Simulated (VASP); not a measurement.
# Na8Cd4Cl15 (a cell with a defect) in VASP: single point with HSE06

Aim: the single point of Na8Cd4Cl15 (a cell with a defect) with HSE06.

All numbers are computed with VASP 6.6.1; they aren't measurements. Logs are shortened: lines on timing, memory, paths and dates and some standing lists are left out, and cuts for length are marked.

## (1) The cell of the first run

The cell holds a defect, 27 atoms: a = 6.983 Å, b = 11.869 Å, c = 7.833 Å, α = 90.00°, β = 90.00°, γ = 90.00°.

## (2) Single point, HSE06

POSCAR reads:

```
Na8Cd4Cl15
1.0
    6.9828177200      0.0000000000      0.0000000000
    0.0000000000     11.8686203700      0.0000000000
    0.0000000000      0.0000000000      7.8329796600
Na Cd Cl
8 4 15
Direct
    0.0995034600      0.7245507300      0.2499865000
    0.8944810900      0.2821692900      0.2499849100
    0.4322644900      0.1923230500      0.2499851100
    0.5630502500      0.8151844900      0.2499863200
    0.0723676000      0.7234855800      0.7499853200
    0.9234231400      0.2823537000      0.7499859700
    0.4215449900      0.1806083600      0.7499830700
    0.5734859600      0.8245831000      0.7499882500
    0.4970894400      0.5030317800     -0.0570059500
   -0.0024328600      0.0032012800      0.0029982500
    0.4971124500      0.5030387900      0.5569792800
   -0.0024339600      0.0032006400      0.4969725200
    0.4988874700      0.5010687200      0.2499858300
    0.1494246400      0.1964539700      0.0105357100
    0.8456711400      0.8099502400      0.0104155000
    0.6424843800      0.3072537300     -0.0183082500
    0.3524690900      0.6986596100     -0.0165647400
    0.2379334900      0.9410661000      0.2499859800
    0.7568889400      0.0655023600      0.2499855700
    0.7640596100      0.5728284200      0.7499964800
    0.2292043400      0.4345820900      0.7499749500
    0.1494261100      0.1964525800      0.4894343600
    0.8456721800      0.8099483000      0.4895577000
    0.6424923400      0.3072563100      0.5182783400
    0.3524768100      0.6986621500      0.5165365000
    0.2309480400      0.9453953500      0.7499864600
    0.7644966500      0.0605248100      0.7499843100
```

INCAR.step1 reads:

```
SYSTEM = Na8Cd4Cl15
PREC = Accurate
ENCUT = 520
EDIFF = 1E-5
ISMEAR = 0
SIGMA = 0.01
LREAL = Auto
LASPH = .TRUE.
NELM = 60
ALGO = Normal
ISIF = 2
LWAVE = .TRUE.
LCHARG = .FALSE.
NBANDS = 124
GGA = PE
NELECT = 208.0
LUSENCCL = .FALSE.
```

INCAR.step2 reads:

```
SYSTEM = Na8Cd4Cl15
PREC = Accurate
ENCUT = 520
EDIFF = 1E-7
ISMEAR = 0
SIGMA = 0.01
LREAL = Auto
LASPH = .TRUE.
NELM = 60
ALGO = Normal
ISIF = 2
LWAVE = .FALSE.
LCHARG = .FALSE.
GGA = PE
LHFCALC = .TRUE.
HFSCREEN = 0.2079
PRECFOCK = Fast
NBANDS = 124
ISTART = 1
NELECT = 208.0
LUSENCCL = .FALSE.
```

KPOINTS reads:

```
Automatic mesh
0
G
  1 1 1
  0 0 0
```

Potentials or basis: VASP PAW PBE potentials, release 64 (Na_pv, Cd, Cl).

Run with:

```sh
cat potpaw_PBE.64/Na_pv/POTCAR potpaw_PBE.64/Cd/POTCAR potpaw_PBE.64/Cl/POTCAR > POTCAR
cp INCAR.step1 INCAR
mpirun -np 1 vasp_gam > vasp.out
cp INCAR.step2 INCAR
mpirun -np 1 vasp_gam > vasp.out
```

OUTCAR:

```text
SYSTEM = Na8Cd4Cl15
   PREC = Accurate
   ENCUT = 520
   EDIFF = 1E-7
   ISMEAR = 0
   LREAL = Auto
   LASPH = .TRUE.
   NELM = 60
   ISIF = 2
   GGA = PE
   LHFCALC = .TRUE.
   HFSCREEN = 0.2079
   PRECFOCK = Fast
   ISTART = 1
   NELECT = 208.0

 ion  position               nearest neighbor table
   1  0.100  0.725  0.250-
   2  0.894  0.282  0.250-
   3  0.432  0.192  0.250-  19 2.72  22 2.72  14 2.72
   4  0.563  0.815  0.250-  18 2.72  15 2.72  23 2.72
   5  0.072  0.723  0.750-  17 2.69  25 2.69
   6  0.923  0.282  0.750-  24 2.69  16 2.69
   7  0.422  0.181  0.750-
   8  0.573  0.825  0.750-
   9  0.497  0.503  0.943-  13 2.40  21 2.54  20 2.54  17 2.55  16 2.55  11 3.02
  10  0.998  0.003  0.003-  14 2.53  15 2.53  27 2.65  26 2.66  18 2.67  19 2.67
  11  0.497  0.503  0.557-  13 2.40  21 2.54  20 2.54  25 2.55  24 2.55   9 3.02
  12  0.998  0.003  0.497-  22 2.53  23 2.53  27 2.65  26 2.66  18 2.67  19 2.67
  13  0.499  0.501  0.250-   9 2.40  11 2.40
  14  0.149  0.196  0.011-  10 2.53   3 2.72
  15  0.846  0.810  0.010-  10 2.53   4 2.72
  16  0.642  0.307  0.982-   9 2.55   6 2.69
  17  0.352  0.699  0.983-   9 2.55   5 2.69
  18  0.238  0.941  0.250-  12 2.67  10 2.67   4 2.72
  19  0.757  0.066  0.250-  12 2.67  10 2.67   3 2.72
  20  0.764  0.573  0.750-  11 2.54   9 2.54
  21  0.229  0.435  0.750-   9 2.54  11 2.54
  22  0.149  0.196  0.489-  12 2.53   3 2.72
  23  0.846  0.810  0.490-  12 2.53   4 2.72
  24  0.642  0.307  0.518-  11 2.55   6 2.69
  25  0.352  0.699  0.517-  11 2.55   5 2.69
  26  0.231  0.945  0.750-  10 2.66  12 2.66
  27  0.764  0.061  0.750-  12 2.65  10 2.65

  LATTYP: Found a simple orthorhombic cell.
 ALAT       =     6.9828177200
 B/A-ratio  =     1.1217505560
 C/A-ratio  =     1.6996892724

  Lattice vectors:

 A1 = (  -6.9828177200,   0.0000000000,   0.0000000000)
 A2 = (   0.0000000000,   0.0000000000,   7.8329796600)
 A3 = (   0.0000000000,  11.8686203700,   0.0000000000)

Analysis of symmetry for initial positions (statically):
=====================================================================
 Subroutine PRICEL returns:
 Original cell was already a primitive cell.

 Routine SETGRP: Setting up the symmetry group for a
 simple orthorhombic supercell.

 Subroutine GETGRP returns: Found  1 space group operations
 (whereof  1 operations were pure point group operations)
 out of a pool of  8 trial point group operations.

The static configuration has the point symmetry C_1 .

Analysis of symmetry for dynamics (positions and initial velocities):
=====================================================================
 Subroutine PRICEL returns:
 Original cell was already a primitive cell.

 Routine SETGRP: Setting up the symmetry group for a
 simple orthorhombic supercell.

 Subroutine GETGRP returns: Found  1 space group operations
 (whereof  1 operations were pure point group operations)
 out of a pool of  8 trial point group operations.

The dynamic configuration has the point symmetry C_1 .

 Subroutine INISYM returns: Found  1 space group operations
 (whereof  1 operations are pure point group operations),
 and found     1 'primitive' translations

----------------------------------------------------------------------------------------

                                     Primitive cell

  volume of cell :     649.1693

  direct lattice vectors                    reciprocal lattice vectors
     6.982817720  0.000000000  0.000000000     0.143208664  0.000000000  0.000000000
     0.000000000 11.868620370  0.000000000     0.000000000  0.084255791  0.000000000
     0.000000000  0.000000000  7.832979660     0.000000000  0.000000000  0.127665339

  length of vectors
     6.982817720 11.868620370  7.832979660     0.143208664  0.084255791  0.127665339

  position of ions in fractional coordinates (direct lattice)
     0.099503460  0.724550730  0.249986500
     0.894481090  0.282169290  0.249984910
     0.432264490  0.192323050  0.249985110
     0.563050250  0.815184490  0.249986320
     0.072367600  0.723485580  0.749985320
     0.923423140  0.282353700  0.749985970
[... 19 lines left out ...]
     0.230948040  0.945395350  0.749986460
     0.764496650  0.060524810  0.749984310

  ion indices of the primitive-cell ions
   primitive index   ion index
                 1           1
                 2           2
                 3           3
                 4           4
                 5           5
                 6           6
[... 19 lines left out ...]
                26          26
                27          27

----------------------------------------------------------------------------------------

 KPOINTS: Automatic mesh

Automatic generation of k-mesh.
 Grid dimensions read from file:
 generate k-points for:    1    1    1

 Generating k-lattice:

  Cartesian coordinates                     Fractional coordinates (reciprocal lattice)
     0.143208664  0.000000000  0.000000000     1.000000000  0.000000000  0.000000000
     0.000000000  0.084255791  0.000000000     0.000000000  1.000000000  0.000000000
     0.000000000  0.000000000  0.127665339     0.000000000  0.000000000  1.000000000

  Length of vectors
     0.143208664  0.084255791  0.127665339

  Shift w.r.t. Gamma in fractional coordinates (k-lattice)
     0.000000000  0.000000000  0.000000000

 Subroutine IBZKPT returns following result:
 ===========================================

 Found      1 irreducible k-points:

 Following reciprocal coordinates:
            Coordinates               Weight
  0.000000  0.000000  0.000000      1.000000
   k-points           NKPTS =      1   k-points in BZ     NKDIM =      1   number of bands    NBANDS=    124
   number of dos      NEDOS =    301   number of ions     NIONS =     27
   total plane-waves  NPLWV = 291600
   dimension x,y,z NGX =    54 NGY =   90 NGZ =   60
   dimension x,y,z NGXF=   108 NGYF=  180 NGZF=  120
   ions per type =               8   4  15
   NGX,Y,Z   is equivalent  to a cutoff of  12.86, 12.61, 12.73 a.u.
   NGXF,Y,Z  is equivalent  to a cutoff of  25.71, 25.21, 25.47 a.u.
 SYSTEM =  Na8Cd4Cl15
   PREC   = accura    normal or accurate (medium, high low for compatibility)
   ISTART =      1    job   : 0-new  1-cont  2-samecut
   ICHARG =      0    charge: 1-file 2-atom 10-const
   ISPIN  =      1    spin polarized calculation?
   LNONCOLLINEAR =      F non collinear calculations
   LSORBIT =      F    spin-orbit coupling
   LASPH  =      T    aspherical Exc in radial PAW
   ENCUT  =  520.0 eV  38.22 Ry    6.18 a.u.  12.98 22.07 14.56*2*pi/ulx,y,z
   NELM   =     60;   NELMIN=  2; NELMDL=  0     # of ELM steps
   EDIFF  = 0.1E-06   stopping-criterion for ELM
   LREAL  =      T    real-space projection
   EDIFFG = 0.1E-05   stopping-criterion for IOM
   NSW    =      0    number of steps for IOM
   IBRION =     -1    ionic relax: 0-MD 1-quasi-New 2-CG
   NFREE  =      0    steps in history (QN), initial steepest desc. (CG)
   ISIF   =      2    stress and relaxation
   ISYM   =      3    0-nonsym 1-usesym 2-fastsym
   POTIM  = 0.5000    time-step for ionic-motion
   TEBEG  =    0.0;   TEEND  =   0.0 temperature during run
   PSTRESS=    0.0 pullay stress
   NELECT =     208.0000    total number of electrons
   NUPDOWN=      -1.0000    fix difference up-down
   EMIN   =  10.00;   EMAX   =-10.00  energy-range for DOS
   EFERMI =   0.00;   METHOD = LEGACY
   ISMEAR =     0;   SIGMA  =   0.01  broadening in eV -4-tet -1-fermi 0-gaus
   EFERMI_NEDOS =   21; number of points for ismear=-14 and -15
   IALGO  =     38    algorithm
   IMIX   =      1    mixing-type and parameters
     AMIX     =   0.40;   BMIX     =  1.00
     AMIX_MAG =   1.60;   BMIX_MAG =  1.00
  volume/ion in A,a.u.               =      24.04       162.25
  Fermi-wavevector in a.u.,A,eV,Ry     =   1.120237  2.116941 17.074376  1.254931
  Thomas-Fermi vector in A             =   2.256882
   LORBIT       =      0    0 simple, 1 ext, 2 COOP (PROOUT), +10 PAW based schemes
   GGA     = PE    functional components
   LHFCALC =     T    Hartree Fock is set to
   PRECFOCK=fast      Normal, Fast or Accurate (Low or Medium for compatibility)
   ENCUT4O =  -1.0   cutoff for four orbital integrals eV
   NKREDX  =     1    reduce k-point grid by
   NKREDY  =     1    reduce k-point grid by
   NKREDZ  =     1    reduce k-point grid by
   AEXX    =    0.2500 exact exchange contribution
   HFSCREEN=    0.2079 screening length (either q_TF or 0.3 A-1)
   HFSCREENC=   0.2079 screening length for correlation (either q_TF or 0.3 A-1)
   ENCUTFOCK=  -1.0 apply spherical cutoff to Coloumb kernel
   IVDW    =     0    specifies the selected vdW correction
   LEPSILON=     F    determine dielectric tensor
   LRPA    =     F    only Hartree local field effects (RPA)
 non-spin polarized calculation
 Gauss-broadening in eV      SIGMA  =   0.01
  energy-cutoff  :      520.00
  volume of cell :      649.17
 maximum number of plane-waves:      8749
 NGX is ok and might be reduce to    50
  NGX = 28; NGY = 48; NGZ = 30

 number of electron     208.0000020 magnetization

 Free energy of the ion-electron system (eV)
  ---------------------------------------------------
  ext. energy  EPLUGINS =         0.00000000
  ---------------------------------------------------
  free energy    TOTEN  =       -97.65029627 eV

  energy without entropy =      -97.65029627  energy(sigma->0) =      -97.65029627

 E-fermi :  -1.0427     XC(G=0):  -6.7919

 val. band max:       -1.1396950695   @ k =   0.0000   0.0000   0.0000
 cond. band min:       3.6911653461   @ k =   0.0000   0.0000   0.0000
 fundamental gap:      4.8308604155
 Fermi energy:        -1.0427385545

 k-point     1 :       0.0000    0.0000    0.0000
  band No.  band energies     occupation
      1     -24.8813      2.00000
      2     -24.8724      2.00000
      3     -24.8543      2.00000
      4     -24.8467      2.00000
      5     -24.8459      2.00000
      6     -24.8385      2.00000
[... 108 lines left out ...]
    115       7.5249      0.00000
    116       7.5762      0.00000
 [bands above 116 left out]

------------------------ aborting loop because EDIFF is reached ----------------------------------------

  FORCE on cell =-STRESS in cart. coord.  units (eV):
  Direction    XX          YY          ZZ          XY          YZ          ZX
  --------------------------------------------------------------------------------------
  -------------------------------------------------------------------------------------
  Total        0.9258193      6.4179515     14.3074668     -1.5042933      0.0001204     -0.0069598
  in kB        2.2849613     15.8397773     35.3114366     -3.7126599      0.0002970     -0.0171772
  external PRESSURE =      17.8120584 kB  Pullay stress =       0.0000000 kB

 VOLUME and BASIS-vectors are now :
 -----------------------------------------------------------------------------
  energy-cutoff  :      520.00
  volume of cell :      649.17
      direct lattice vectors                 reciprocal lattice vectors
     6.982817720  0.000000000  0.000000000     0.143208664  0.000000000  0.000000000
     0.000000000 11.868620370  0.000000000     0.000000000  0.084255791  0.000000000
     0.000000000  0.000000000  7.832979660     0.000000000  0.000000000  0.127665339

 POSITION                                       TOTAL-FORCE (eV/Angst)
 -----------------------------------------------------------------------------------
      0.69481      8.59942      1.95814        -0.001889     -0.017400     -0.000021
      6.24600      3.34896      1.95813         0.002815      0.018075     -0.000010
      3.01842      2.28261      1.95813         0.009259      0.001952      0.000014
      3.93168      9.67512      1.95814        -0.007826      0.001288     -0.000021
      0.50533      8.58678      5.87462        -0.004554     -0.020796     -0.000020
      6.44810      3.35115      5.87462         0.005313      0.021343     -0.000007
[... 19 lines left out ...]
      1.61267     11.22054      5.87463         0.140158      0.003399      0.000003
      5.33834      0.71835      5.87461        -0.137930     -0.006172      0.000055
 -----------------------------------------------------------------------------------
    total drift:                                0.005377      0.000713      0.000616

  FREE ENERGIE OF THE ION-ELECTRON SYSTEM (eV)
  ---------------------------------------------------
  free  energy   TOTEN  =       -97.6502962683 eV

  energy  without entropy=      -97.6502962683  energy(sigma->0) =      -97.65029627
```

Wall time 3.7 min (1 × NVIDIA H100 80GB with 1 thread of AMD EPYC 7R13 (Zen 3), shared host); peak memory 1.5 GiB.

What came out:

```
Free energy   : -97.6503 eV
Largest force : 0.168 eV/Å
```

Forces on the atoms (eV/Å):
```
Na  -0.002 -0.017  0.000
Na   0.003  0.018  0.000
Na   0.009  0.002  0.000
Na  -0.008  0.001  0.000
Na  -0.005 -0.021  0.000
Na   0.005  0.021  0.000
Na   0.011 -0.014  0.000
Na  -0.009  0.014  0.000
Cd  -0.003  0.006  0.069
Cd  -0.001  0.000 -0.002
Cd  -0.003  0.005 -0.069
Cd  -0.001  0.000  0.002
Cl   0.002 -0.003  0.000
Cl   0.068  0.151  0.013
Cl  -0.069 -0.152  0.013
Cl   0.069 -0.117  0.020
Cl  -0.068  0.113  0.024
Cl   0.137 -0.011  0.000
Cl  -0.138  0.011  0.000
Cl   0.127  0.008  0.000
Cl  -0.128 -0.008  0.000
Cl   0.069  0.151 -0.013
Cl  -0.069 -0.152 -0.013
Cl   0.069 -0.117 -0.020
Cl  -0.068  0.113 -0.024
Cl   0.140  0.003  0.000
Cl  -0.138 -0.006  0.000
```

Caveat: the k points lie up to 0.90 Å⁻¹ apart, too coarse for converged energies, forces and pressures; the cell carries a net charge on a neutralising background, which shifts energy and pressure; the cell is charged against a uniform background, so pressure and absolute levels hang on convention; the PAW data sets were made with another functional, which shifts forces and pressure a little.
